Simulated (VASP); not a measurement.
# Si31Ge (a cell with a defect) in VASP: a series of runs, part 2 of 2

VASP 6.6.1.

## (3) Electric field gradients, HSE06, collinear spin

POSCAR reads:

```
Si31Ge
1.0
   -5.4697269702      5.4697269702      5.4697269702
    5.4697269702     -5.4697269702      5.4697269702
    5.4697269702      5.4697269702     -5.4697269702
Si Ge
31 1
Direct
    0.0026784075      0.0022707462      0.2533994956
    0.0029316314      0.2534633222      0.0030819271
    0.0007343976      0.4998513576      0.7514336978
    0.0007963842      0.7511982986      0.5003515844
    0.2535071517      0.0024025518      0.0029203577
    0.2511105781      0.2507090652      0.7497205885
    0.2472318519      0.5032005941      0.5035408708
    0.2508878018      0.7493600450      0.2508678731
    0.5002336100      0.0005890539      0.7515308697
    0.5032445062      0.2466022605      0.5032409644
    0.5036934916      0.5033352661      0.2475271531
    0.5002875059      0.7510799256      0.0006961555
    0.7516174165      0.0006316300      0.5003667361
    0.7497204793      0.2506457234      0.2509934549
    0.7513273973      0.4999609718      0.0006470326
    0.7597426130      0.7592682066      0.7597954994
    0.0005508940      0.0002165635      0.5014095505
   -0.0020566926      0.2486363990      0.2491792770
    0.0003608098      0.5011469828      0.0004592032
    0.0014788436      0.7488386594      0.7492182743
    0.2492106468     -0.0021823387      0.2493175988
    0.2488886305      0.2484682038     -0.0022833374
    0.2501627273      0.5003614276      0.7522727718
    0.2500165984      0.7518521216      0.5006002207
    0.5014724398      0.0001086790      0.0004901253
    0.5007868750      0.2499477919      0.7522142421
    0.5004727356      0.7517678557      0.2499172523
    0.7489507246      0.0008362754      0.7489689171
    0.7521442106      0.2499062331      0.5007405314
    0.7522560404      0.5003057839      0.2500187386
    0.7494587274      0.7491124380      0.0017280572
    0.4958489782      0.4954741886      0.4959685191
```

INCAR.step1 reads:

```
PREC     = Accurate       # precision mode
ENCUT    = 410            # plane-wave cutoff, eV
ISMEAR   = -1             # smearing method
SIGMA    = 0.01           # smearing width, eV
LREAL    = F              # projectors in reciprocal space
LASPH    = T              # aspherical terms in the spheres
NELM     = 200            # most SCF steps
ALGO     = Normal         # electronic algorithm
ISIF     = 2              # what is computed and relaxed
LWAVE    = T              # write WAVECAR
LCHARG   = F              # write CHGCAR
ISPIN    = 2              # spin polarisation
MAGMOM   = 0.03 0.03 0 0.01 0.03 0.01 0.03 0.01 0.01 0.02 0.03 0 0.01 0.01 0 0.06 0.01 0.03 0.01 0.03 0.03 0.03 0 0.01 0.01 0 0.01 0.03 0 0.01 0.02 0.06 # initial moments
LORBIT   = 11             # projections on sites
NUPDOWN  = 1.0            # fixed moment
GGA      = PE             # functional
EDIFF    = 1E-5           # SCF threshold, eV
NELECT   = 137.0        
NBANDS   = 95             # bands
GGA_COMPAT= F
```

INCAR.step2 reads:

```
PREC     = Accurate       # precision mode
ENCUT    = 410            # plane-wave cutoff, eV
EDIFF    = 1E-8           # SCF threshold, eV
ISMEAR   = -1             # smearing method
SIGMA    = 0.01           # smearing width, eV
LREAL    = F              # projectors in reciprocal space
LASPH    = T              # aspherical terms in the spheres
NELM     = 200            # most SCF steps
ALGO     = Normal         # electronic algorithm
ISIF     = 2              # what is computed and relaxed
LWAVE    = F              # write WAVECAR
LCHARG   = F              # write CHGCAR
ISPIN    = 2              # spin polarisation
MAGMOM   = 0.03 0.03 0 0.01 0.03 0.01 0.03 0.01 0.01 0.02 0.03 0 0.01 0.01 0 0.06 0.01 0.03 0.01 0.03 0.03 0.03 0 0.01 0.01 0 0.01 0.03 0 0.01 0.02 0.06 # initial moments
LORBIT   = 11             # projections on sites
NUPDOWN  = 1.0            # fixed moment
GGA      = PE             # functional
LHFCALC  = T              # exact exchange
HFSCREEN = 0.2079         # screening, 1/A
PRECFOCK = Fast         
LEFG     = T            
ISTART   = 1            
NELECT   = 137.0        
NBANDS   = 95             # bands
GGA_COMPAT= F
```

KPOINTS reads:

```
Automatic mesh
0
Gamma
  1 1 1
  0.25 0.25 0.25
```

Potentials or basis: VASP PAW PBE potentials, release 64 (Si, Ge_d).

On the command line:

```sh
> cat potpaw_PBE.64/Si/POTCAR potpaw_PBE.64/Ge_d/POTCAR > POTCAR
> cp INCAR.step1 INCAR
> mpirun -np 1 vasp_std > vasp.out
> cp INCAR.step2 INCAR
> mpirun -np 1 vasp_std > vasp.out
```

OUTCAR:

```text
PREC = Accurate
   ENCUT = 410
   EDIFF = 1E-8
   ISMEAR = -1
   LREAL = F
   LASPH = T
   NELM = 200
   ISIF = 2
   ISPIN = 2
   LORBIT = 11
   NUPDOWN = 1.0
   GGA = PE
   LHFCALC = T
   HFSCREEN = 0.2079
   PRECFOCK = Fast
   ISTART = 1
   NELECT = 137.0

 ion  position               nearest neighbor table
   1  0.003  0.002  0.253-  18 2.36  21 2.36  17 2.36  31 2.39
   2  0.003  0.253  0.003-  18 2.36  19 2.36  22 2.36  28 2.40
   3  0.001  0.500  0.751-  19 2.36  23 2.36  20 2.36  29 2.37
   4  0.001  0.751  0.500-  17 2.36  24 2.36  20 2.36  30 2.37
   5  0.254  0.002  0.003-  22 2.36  21 2.36  25 2.36  20 2.40
   6  0.251  0.251  0.750-  26 2.36  23 2.36  22 2.36  17 2.37
[... 585 lines left out ...]

           NMR quadrupolar parameters

 Cq : quadrupolar parameter    Cq=e*Q*V_zz/h
 eta: asymmetry parameters     (V_yy - V_xx)/ V_zz
 Q  : nuclear electric quadrupole moment in mb (millibarn)
----------------------------------------------------------------------
 ion       Cq(MHz)       eta       Q (mb)
----------------------------------------------------------------------
   1       0.036       0.075       1.000
   2       0.041       0.077       1.000
   3       0.008       0.934       1.000
   4      -0.008       0.921       1.000
   5       0.038       0.065       1.000
   6       0.013       0.237       1.000
[... 24 lines left out ...]
  31       0.036       0.297       1.000
  32       0.251       0.004       1.000
----------------------------------------------------------------------

 total charge

# of ion       s       p       d       tot
------------------------------------------
    1        0.751   0.946   0.000   1.697
    2        0.751   0.944   0.000   1.695
    3        0.747   0.959   0.000   1.707
    4        0.748   0.959   0.000   1.707
    5        0.751   0.945   0.000   1.696
    6        0.748   0.957   0.000   1.705
[... 24 lines left out ...]
   31        0.751   0.948   0.000   1.698
   32        1.097   1.320  10.024  12.441
--------------------------------------------------
tot         24.337  30.833  10.024  65.194

 magnetization (x)

# of ion       s       p       d       tot
------------------------------------------
    1        0.000   0.022   0.000   0.022
    2        0.000   0.024   0.000   0.024
    3       -0.000   0.004   0.000   0.004
    4       -0.000   0.005   0.000   0.004
    5        0.000   0.023   0.000   0.023
    6       -0.000   0.007   0.000   0.007
[... 24 lines left out ...]
   31        0.000   0.019   0.000   0.019
   32        0.000   0.074   0.006   0.080
--------------------------------------------------
tot          0.002   0.476   0.006   0.483
```

OUTCAR.step1:

```text
PREC = Accurate
   ENCUT = 410
   ISMEAR = -1
   LREAL = F
   LASPH = T
   NELM = 200
   ISIF = 2
   ISPIN = 2
[... 548 lines left out ...]
   31        0.741   0.930   0.000   1.670
   32        1.105   1.303  10.020  12.428
--------------------------------------------------
tot         24.027  30.265  10.020  64.312

 magnetization (x)

# of ion       s       p       d       tot
------------------------------------------
    1        0.000   0.021   0.000   0.021
    2        0.001   0.023   0.000   0.023
    3       -0.000   0.004   0.000   0.004
    4       -0.000   0.005   0.000   0.005
    5        0.001   0.022   0.000   0.022
    6       -0.000   0.006   0.000   0.006
[... 24 lines left out ...]
   31        0.000   0.019   0.000   0.019
   32        0.001   0.063   0.005   0.068
--------------------------------------------------
tot          0.006   0.451   0.005   0.462
```

OSZICAR.step1:

```text
N       E                     dE             d eps       ncg     rms          rms(c)
DAV:   1     0.489783103095E+03    0.48978E+03   -0.44046E+04   388   0.115E+03
DAV:   2    -0.973116329283E+02   -0.58709E+03   -0.53578E+03   420   0.205E+02
DAV:   3    -0.173662500016E+03   -0.76351E+02   -0.73119E+02   466   0.868E+01
DAV:   4    -0.177386605890E+03   -0.37241E+01   -0.36782E+01   448   0.212E+01
DAV:   5    -0.177523318358E+03   -0.13671E+00   -0.13640E+00   472   0.387E+00    0.191E+01
DAV:   6    -0.175866890783E+03    0.16564E+01   -0.10465E+00   449   0.269E+00    0.116E+01
DAV:   7    -0.175012578535E+03    0.85431E+00   -0.23480E+00   440   0.352E+00    0.106E+00
DAV:   8    -0.175028486093E+03   -0.15908E-01   -0.15196E-01   448   0.130E+00    0.704E-01
DAV:   9    -0.175034331592E+03   -0.58455E-02   -0.21380E-02   488   0.453E-01    0.404E-01
DAV:  10    -0.175038512016E+03   -0.41804E-02   -0.48274E-03   432   0.179E-01    0.217E-01
DAV:  11    -0.175040504056E+03   -0.19920E-02   -0.13666E-03   408   0.101E-01    0.110E-01
DAV:  12    -0.175041195498E+03   -0.69144E-03   -0.64110E-04   408   0.705E-02    0.430E-02
DAV:  13    -0.175041251986E+03   -0.56487E-04   -0.96583E-05   440   0.288E-02    0.191E-02
DAV:  14    -0.175041263578E+03   -0.11592E-04   -0.18741E-05   296   0.122E-02    0.571E-03
DAV:  15    -0.175041265279E+03   -0.17011E-05   -0.42354E-06   232   0.676E-03
   1 F= -.17504127E+03 E0= -.17504113E+03  d E =-.276818E-03  mag=     1.0000
```

Run time: 38 min. Hardware: 1 thread of Intel Xeon Platinum 8375C at 2.90GHz (Ice Lake), shared host; peak memory 0.95 GiB.

Results:

```
Free energy                                           : -202.3520 eV
Largest force                                         : 0.133 eV/Å
Net moment                                            : 1.00 μB per cell
Site moments                                          : Si +0.02, +0.00, +0.01, +0.05 (each value once); Ge +0.08 μB
Largest electric field gradient by atom               : Si +14.7, +16.9, +3.4, -3.5, +15.7, +5.4, +17.3, +5.1, +3.7, +16.6, +17.8, -3.2, +3.8, +5.2, -3.0, +45.5, +5.7, +15.4, +6.0, +15.8, +14.2, +16.5, +2.4, +2.6, +2.0, +3.1, +17.0, +2.8, +14.8 (each value once); Ge +104.0 V/Å²
Valence electrons inside the program's atomic spheres : Si 1.70, 1.71, 1.69, 1.68 (each value once); Ge 12.44
```

Forces in eV/Å, atoms in the order of the input:
```
Si   0.006  0.007  0.028
Si  -0.015  0.016 -0.009
Si   0.004  0.005  0.007
Si   0.002 -0.003  0.002
Si   0.014  0.002  0.004
Si   0.000 -0.004 -0.001
Si  -0.004  0.037  0.036
Si   0.010  0.005  0.000
Si  -0.004  0.002  0.000
Si   0.051  0.004  0.045
Si   0.027  0.028 -0.010
Si   0.002  0.005  0.005
Si  -0.007 -0.009 -0.007
Si   0.006  0.003 -0.002
Si   0.004  0.010  0.004
Si   0.058  0.049  0.058
Si   0.004  0.005 -0.009
Si  -0.024 -0.002  0.005
Si   0.000 -0.009  0.003
Si  -0.022 -0.010 -0.014
Si  -0.012 -0.034 -0.010
Si   0.015  0.008 -0.018
Si  -0.001 -0.013  0.002
Si  -0.004  0.009 -0.003
Si   0.000 -0.003 -0.002
Si  -0.012 -0.002  0.000
Si  -0.001  0.018  0.008
Si  -0.003 -0.011 -0.006
Si  -0.005 -0.001 -0.007
Si   0.008 -0.009 -0.003
Si  -0.017 -0.023 -0.032
Ge  -0.077 -0.078 -0.074
```

Electric field gradients, principal values (V/Å²):
```
 atom    least   middle  greatest (by size)
 1 Si   -6.795   -7.903              14.698
 2 Si   -7.817   -9.124              16.941
 3 Si   -0.111   -3.267               3.379
 4 Si    0.137    3.339              -3.476
 5 Si   -7.363   -8.382              15.745
 6 Si   -2.051   -3.324               5.375
 7 Si   -2.093  -15.166              17.259
 8 Si   -1.993   -3.092               5.084
 9 Si   -0.109   -3.639               3.748
10 Si   -1.978  -14.640              16.618
11 Si   -2.252  -15.555              17.807
12 Si    0.156    3.068              -3.224
13 Si   -0.015   -3.751               3.766
14 Si   -2.051   -3.174               5.225
15 Si    0.011    3.001              -3.012
16 Si  -22.578  -22.896              45.474
17 Si   -1.830   -3.851               5.681
18 Si   -6.960   -8.459              15.419
19 Si   -1.934   -4.098               6.032
20 Si   -5.701  -10.125              15.827
21 Si   -6.442   -7.783              14.225
22 Si   -7.446   -9.029              16.475
23 Si   -0.344   -2.040               2.384
24 Si   -0.349   -2.299               2.648
25 Si   -1.918   -4.079               5.998
26 Si   -0.186   -1.816               2.002
27 Si   -0.520   -2.554               3.074
28 Si   -6.283  -10.687              16.969
29 Si   -0.156   -1.886               2.042
30 Si   -0.478   -2.362               2.840
31 Si   -5.203   -9.604              14.807
32 Ge  -51.775  -52.196             103.971
```

Caveat: the k points lie up to 0.81 Å⁻¹ apart; the cell carries a net charge on a neutralising background, which shifts energy and pressure; without QUAD_EFG the Cq values of the log hold for a quadrupole moment of 1 mb, not for the nuclei; the PAW data sets were made with another functional, which shifts forces and pressure a little; the total moment is fixed, so each spin has its own Fermi level.
